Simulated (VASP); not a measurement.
# RuRh4 in VASP: work function with PBE

Aim: the work function of RuRh4 with PBE.

All numbers are computed with VASP 6.6.1; they aren't measurements. Logs are shortened: lines on timing, memory, paths and dates and some standing lists are left out, and cuts for length are marked.

### 1 The cell of the first run

The cell holds a slab with vacuum, 10 atoms: a = 2.723 Å, b = 2.723 Å, c = 34.898 Å, α = 90.00°, β = 90.00°, γ = 120.00°.

### 2 Work function, PBE (the (0 0 1) slab of RuRh4, cut from the database cell, not relaxed)

The input, INCAR:

```
  PREC = Accurate
  ENCUT = 520
  EDIFF = 1E-6
  ISMEAR = 0
  SIGMA = 0.05
  LREAL = False
  LASPH = True
  NELM = 80
  ALGO = Normal
  ISIF = 2
  LWAVE = False
  LCHARG = True
  LDIPOL = True
  IDIPOL = 3
  DIPOL = 0.5 0.5 0.500
  GGA = PE
  LELF = True
  LVHAR = True
  LVACPOTAV = True
```

The input, KPOINTS:

```
Automatic mesh
0
Gamma
  11 11 1
```

The input, POSCAR:

```
RuRh4
1.0
    2.7225481006      0.0000000000      0.0000000000
   -1.3612740503      2.3577958181      0.0000000000
    0.0000000000      0.0000000000     34.8981928695
Rh Ru
8 2
Direct
    0.0000000000      0.0000000000      0.2149108416
    0.3333333333      0.6666666667      0.2794183920
    0.0000000000      0.0000000000      0.4040174223
    0.3333333333      0.6666666667      0.4685249727
    0.6666666666      0.3333333333      0.5314750273
    0.0000000000      0.0000000000      0.5959825777
    0.6666666666      0.3333333333      0.7205816080
    0.0000000000      0.0000000000      0.7850891584
    0.6666666667      0.3333333333      0.3417179072
    0.3333333333      0.6666666667      0.6582820928
```

Potentials or basis: VASP PAW PBE potentials, release 64 (Rh_pv, Ru_pv).

Command:

```sh
cat potpaw_PBE.64/Rh_pv/POTCAR potpaw_PBE.64/Ru_pv/POTCAR > POTCAR
mpirun -np 1 vasp_std > vasp.out
```

OUTCAR:

```text
PREC = Accurate
   ENCUT = 520
   EDIFF = 1E-6
   ISMEAR = 0
   LREAL = False
   LASPH = True
   NELM = 80
   ISIF = 2
   GGA = PE

 ion  position               nearest neighbor table
   1  0.000  0.000  0.215-   2 2.75   2 2.75   2 2.75
   2  0.333  0.667  0.279-   9 2.68   9 2.68   9 2.68   1 2.75   1 2.75   1 2.75
   3  0.000  0.000  0.404-   9 2.68   9 2.68   9 2.68   4 2.75   4 2.75   4 2.75
   4  0.333  0.667  0.469-   5 2.70   5 2.70   5 2.70   3 2.75   3 2.75   3 2.75
   5  0.667  0.333  0.531-   4 2.70   4 2.70   4 2.70   6 2.75   6 2.75   6 2.75
   6  0.000  0.000  0.596-  10 2.68  10 2.68  10 2.68   5 2.75   5 2.75   5 2.75
   7  0.667  0.333  0.721-  10 2.68  10 2.68  10 2.68   8 2.75   8 2.75   8 2.75
   8  0.000  0.000  0.785-   7 2.75   7 2.75   7 2.75
   9  0.667  0.333  0.342-   3 2.68   3 2.68   3 2.68   2 2.68   2 2.68   2 2.68
  10  0.333  0.667  0.658-   6 2.68   6 2.68   6 2.68   7 2.68   7 2.68   7 2.68

  LATTYP: Found a hexagonal cell.
 ALAT       =     2.7225481006
 C/A-ratio  =    12.8182098461

  Lattice vectors:

 A1 = (   2.7225481006,   0.0000000000,   0.0000000000)
 A2 = (  -1.3612740503,   2.3577958181,   0.0000000000)
 A3 = (   0.0000000000,   0.0000000000,  34.8981928695)

Analysis of symmetry for initial positions (statically):
=====================================================================
 Subroutine PRICEL returns:
 Original cell was already a primitive cell.

 Routine SETGRP: Setting up the symmetry group for a
 hexagonal supercell.

 Subroutine GETGRP returns: Found 12 space group operations
 (whereof 12 operations were pure point group operations)
 out of a pool of 24 trial point group operations.

The static configuration has the point symmetry D_3d.

Analysis of symmetry for dynamics (positions and initial velocities):
=====================================================================
 Subroutine PRICEL returns:
 Original cell was already a primitive cell.

 Routine SETGRP: Setting up the symmetry group for a
 hexagonal supercell.

 Subroutine GETGRP returns: Found 12 space group operations
 (whereof 12 operations were pure point group operations)
 out of a pool of 24 trial point group operations.

The dynamic configuration has the point symmetry D_3d.

 Subroutine INISYM returns: Found 12 space group operations
 (whereof 12 operations are pure point group operations),
 and found     1 'primitive' translations

----------------------------------------------------------------------------------------

                                     Primitive cell

  volume of cell :     224.0189

  direct lattice vectors                    reciprocal lattice vectors
     2.722548101  0.000000000  0.000000000     0.367302969  0.212062468  0.000000000
    -1.361274050  2.357795818  0.000000000     0.000000000  0.424124936  0.000000000
     0.000000000  0.000000000 34.898192870     0.000000000  0.000000000  0.028654779

  length of vectors
     2.722548101  2.722548101 34.898192870     0.424124936  0.424124936  0.028654779

  position of ions in fractional coordinates (direct lattice)
     0.000000000  0.000000000  0.214910842
     0.333333333  0.666666667  0.279418392
     0.000000000  0.000000000  0.404017422
     0.333333333  0.666666667  0.468524973
     0.666666667  0.333333333  0.531475027
     0.000000000  0.000000000  0.595982578
     0.666666667  0.333333333  0.720581608
     0.000000000  0.000000000  0.785089158
     0.666666667  0.333333333  0.341717907
     0.333333333  0.666666667  0.658282093

  ion indices of the primitive-cell ions
   primitive index   ion index
                 1           1
                 2           2
                 3           3
                 4           4
                 5           5
                 6           6
                 7           7
                 8           8
                 9           9
                10          10

----------------------------------------------------------------------------------------

 KPOINTS: Automatic mesh

Automatic generation of k-mesh.
 Grid dimensions read from file:
 generate k-points for:   11   11    1

 Generating k-lattice:

  Cartesian coordinates                     Fractional coordinates (reciprocal lattice)
     0.033391179  0.019278406  0.000000000     0.090909091  0.000000000  0.000000000
     0.000000000  0.038556812  0.000000000     0.000000000  0.090909091  0.000000000
     0.000000000  0.000000000  0.028654779     0.000000000  0.000000000  1.000000000

  Length of vectors
     0.038556812  0.038556812  0.028654779

  Shift w.r.t. Gamma in fractional coordinates (k-lattice)
     0.000000000  0.000000000  0.000000000

 Subroutine IBZKPT returns following result:
 ===========================================

 Found     16 irreducible k-points:

 Following reciprocal coordinates:
            Coordinates               Weight
  0.000000  0.000000  0.000000      1.000000
  0.090909 -0.000000  0.000000      6.000000
  0.181818  0.000000  0.000000      6.000000
  0.272727  0.000000  0.000000      6.000000
  0.363636  0.000000  0.000000      6.000000
  0.454545  0.000000  0.000000      6.000000
[... 8 lines left out ...]
  0.272727  0.272727  0.000000      6.000000
  0.363636  0.272727  0.000000      6.000000
   k-points           NKPTS =     16   k-points in BZ     NKDIM =     16   number of bands    NBANDS=     88
   number of dos      NEDOS =    301   number of ions     NIONS =     10
   total plane-waves  NPLWV = 108000
   dimension x,y,z NGX =    20 NGY =   20 NGZ =  270
   dimension x,y,z NGXF=    40 NGYF=   40 NGZF=  540
   ions per type =               8   2
   NGX,Y,Z   is equivalent  to a cutoff of  12.21, 12.21, 12.86 a.u.
   NGXF,Y,Z  is equivalent  to a cutoff of  24.43, 24.43, 25.72 a.u.
 SYSTEM =  unknown system
   PREC   = accura    normal or accurate (medium, high low for compatibility)
   ISTART =      0    job   : 0-new  1-cont  2-samecut
   ICHARG =      2    charge: 1-file 2-atom 10-const
   ISPIN  =      1    spin polarized calculation?
   LNONCOLLINEAR =      F non collinear calculations
   LSORBIT =      F    spin-orbit coupling
   LASPH  =      T    aspherical Exc in radial PAW
   ENCUT  =  520.0 eV  38.22 Ry    6.18 a.u.   5.06  5.06 64.89*2*pi/ulx,y,z
   NELM   =     80;   NELMIN=  2; NELMDL= -5     # of ELM steps
   EDIFF  = 0.1E-05   stopping-criterion for ELM
   LREAL  =      F    real-space projection
   EDIFFG = 0.1E-04   stopping-criterion for IOM
   NSW    =      0    number of steps for IOM
   IBRION =     -1    ionic relax: 0-MD 1-quasi-New 2-CG
   NFREE  =      0    steps in history (QN), initial steepest desc. (CG)
   ISIF   =      2    stress and relaxation
   ISYM   =      2    0-nonsym 1-usesym 2-fastsym
   POTIM  = 0.5000    time-step for ionic-motion
   TEBEG  =    0.0;   TEEND  =   0.0 temperature during run
   PSTRESS=    0.0 pullay stress
   NELECT =     148.0000    total number of electrons
   NUPDOWN=      -1.0000    fix difference up-down
   EMIN   =  10.00;   EMAX   =-10.00  energy-range for DOS
   EFERMI =   0.00;   METHOD = LEGACY
   ISMEAR =     0;   SIGMA  =   0.05  broadening in eV -4-tet -1-fermi 0-gaus
   EFERMI_NEDOS =   21; number of points for ismear=-14 and -15
   IALGO  =     38    algorithm
   IMIX   =      4    mixing-type and parameters
     AMIX     =   0.40;   BMIX     =  1.00
     AMIX_MAG =   1.60;   BMIX_MAG =  1.00
  volume/ion in A,a.u.               =      22.40       151.18
  Fermi-wavevector in a.u.,A,eV,Ry     =   1.425828  2.694424 27.660451  2.032986
  Thomas-Fermi vector in A             =   2.546170
   LORBIT       =      0    0 simple, 1 ext, 2 COOP (PROOUT), +10 PAW based schemes
   GGA     = PE    functional components
   LHFCALC =     F    Hartree Fock is set to
   AEXX    =    0.0000 exact exchange contribution
   IVDW    =     0    specifies the selected vdW correction
   LEPSILON=     F    determine dielectric tensor
   LRPA    =     F    only Hartree local field effects (RPA)
 non-spin polarized calculation
 Gauss-broadening in eV      SIGMA  =   0.05
  energy-cutoff  :      520.00
  volume of cell :      224.02
 maximum number of plane-waves:      6073
   NGX = 11   NGY = 11   NGZ =129

 number of electron     148.0000012 magnetization

 dipolmoment           0.000000      0.000000      0.000000 electrons x Angstroem

 Free energy of the ion-electron system (eV)
  ---------------------------------------------------
  ext. energy  EPLUGINS =         0.00000000
  ---------------------------------------------------
  free energy    TOTEN  =       -74.72497251 eV

  energy without entropy =      -74.70322672  energy(sigma->0) =      -74.71409962

 E-fermi :   5.3500     XC(G=0):  -9.2985

 val. band max:        5.3488582282   @ k =   0.4545   0.0909   0.0000
 cond. band min:       5.3602258448   @ k =   0.3636   0.0000   0.0000
 fundamental gap:      0.0113676165
 Fermi energy:         5.3499753918

 k-point     1 :       0.0000    0.0000    0.0000
  band No.  band energies     occupation
      1     -41.5454      2.00000
      2     -41.4348      2.00000
      3     -41.4236      2.00000
      4     -41.4156      2.00000
      5     -41.2434      2.00000
      6     -41.0685      2.00000
[... 78 lines left out ...]
     85       5.5418      0.00000
     86       6.1353      0.00000

 k-point     2 :       0.0909   -0.0000    0.0000
  band No.  band energies     occupation
      1     -41.5317      2.00000
      2     -41.4275      2.00000
      3     -41.4165      2.00000
      4     -41.4099      2.00000
      5     -41.2478      2.00000
      6     -41.1096      2.00000
[... 1235 lines left out ...]
     85      10.5186      0.00000
     86      11.1164      0.00000

 k-point    16 :       0.3636    0.2727    0.0000
  band No.  band energies     occupation
      1     -41.4777      2.00000
      2     -41.4630      2.00000
      3     -41.4626      2.00000
      4     -41.4496      2.00000
      5     -41.4296      2.00000
      6     -41.4290      2.00000
[... 78 lines left out ...]
     85      11.6544      0.00000
     86      11.8882      0.00000
 [bands above 86 left out]

------------------------ aborting loop because EDIFF is reached ----------------------------------------

  FORCE on cell =-STRESS in cart. coord.  units (eV):
  Direction    XX          YY          ZZ          XY          YZ          ZX
  --------------------------------------------------------------------------------------
  -------------------------------------------------------------------------------------
  Total       -6.5022119     -6.5022119     -3.4934322     -0.0000000      0.0000000      0.0000000
  in kB      -46.5036466    -46.5036466    -24.9849344     -0.0000000      0.0000000      0.0000000
  external PRESSURE =     -39.3307425 kB  Pullay stress =       0.0000000 kB

 VOLUME and BASIS-vectors are now :
 -----------------------------------------------------------------------------
  energy-cutoff  :      520.00
  volume of cell :      224.02
      direct lattice vectors                 reciprocal lattice vectors
     2.722548101  0.000000000  0.000000000     0.367302969  0.212062468  0.000000000
    -1.361274050  2.357795818  0.000000000     0.000000000  0.424124936  0.000000000
     0.000000000  0.000000000 34.898192870     0.000000000  0.000000000  0.028654779

 POSITION                                       TOTAL-FORCE (eV/Angst)
 -----------------------------------------------------------------------------------
      0.00000      0.00000      7.50000        -0.000000      0.000000      0.415282
     -0.00000      1.57186      9.75120         0.000000     -0.000000     -0.181101
      0.00000      0.00000     14.09948        -0.000000     -0.000000      0.130474
     -0.00000      1.57186     16.35067         0.000000     -0.000000     -0.078741
      1.36127      0.78593     18.54752        -0.000000      0.000000      0.078741
      0.00000      0.00000     20.79871        -0.000000     -0.000000     -0.130474
      1.36127      0.78593     25.14700        -0.000000      0.000000      0.181101
      0.00000      0.00000     27.39819         0.000000     -0.000000     -0.415282
      1.36127      0.78593     11.92534        -0.000000      0.000000     -0.250067
     -0.00000      1.57186     22.97286         0.000000     -0.000000      0.250067
 -----------------------------------------------------------------------------------
    total drift:                                0.000001     -0.000000     -0.000000

  FREE ENERGIE OF THE ION-ELECTRON SYSTEM (eV)
  ---------------------------------------------------
  free  energy   TOTEN  =       -74.7249725095 eV

  energy  without entropy=      -74.7032267215  energy(sigma->0) =      -74.71409962

 vacuum level on the upper side and lower side of the slab        10.578        10.578
```

It took 9.2 min on 1 thread of Intel Xeon Platinum 8488C (Sapphire Rapids), shared host; peak memory 0.44 GiB.

Results:

```yaml
Free_energy: -74.7250 eV
Largest_force: 0.415 eV/Å
Band_gap_on_the_k_mesh: none (metal or under the smearing width)
Work_function_of_the_upper_face: 5.23 eV
Work_function_of_the_lower_face: 5.23 eV
```

Forces in eV/Å, atoms in the order of the input:
```
Rh   0.000  0.000  0.415
Rh   0.000  0.000 -0.181
Rh   0.000  0.000  0.130
Rh   0.000  0.000 -0.079
Rh   0.000  0.000  0.079
Rh   0.000  0.000 -0.130
Rh   0.000  0.000  0.181
Rh   0.000  0.000 -0.415
Ru   0.000  0.000 -0.250
Ru   0.000  0.000  0.250
```

Levels at points of the mesh, in eV from the Fermi level:
| k point | band 71 | band 72 | band 73 | band 74 | band 75 | band 76 |
| --- | --- | --- | --- | --- | --- | --- |
| (0.00, 0.00, 0.00) | -0.96 | -0.86 | -0.76 | -0.76 | -0.74 | -0.74 |
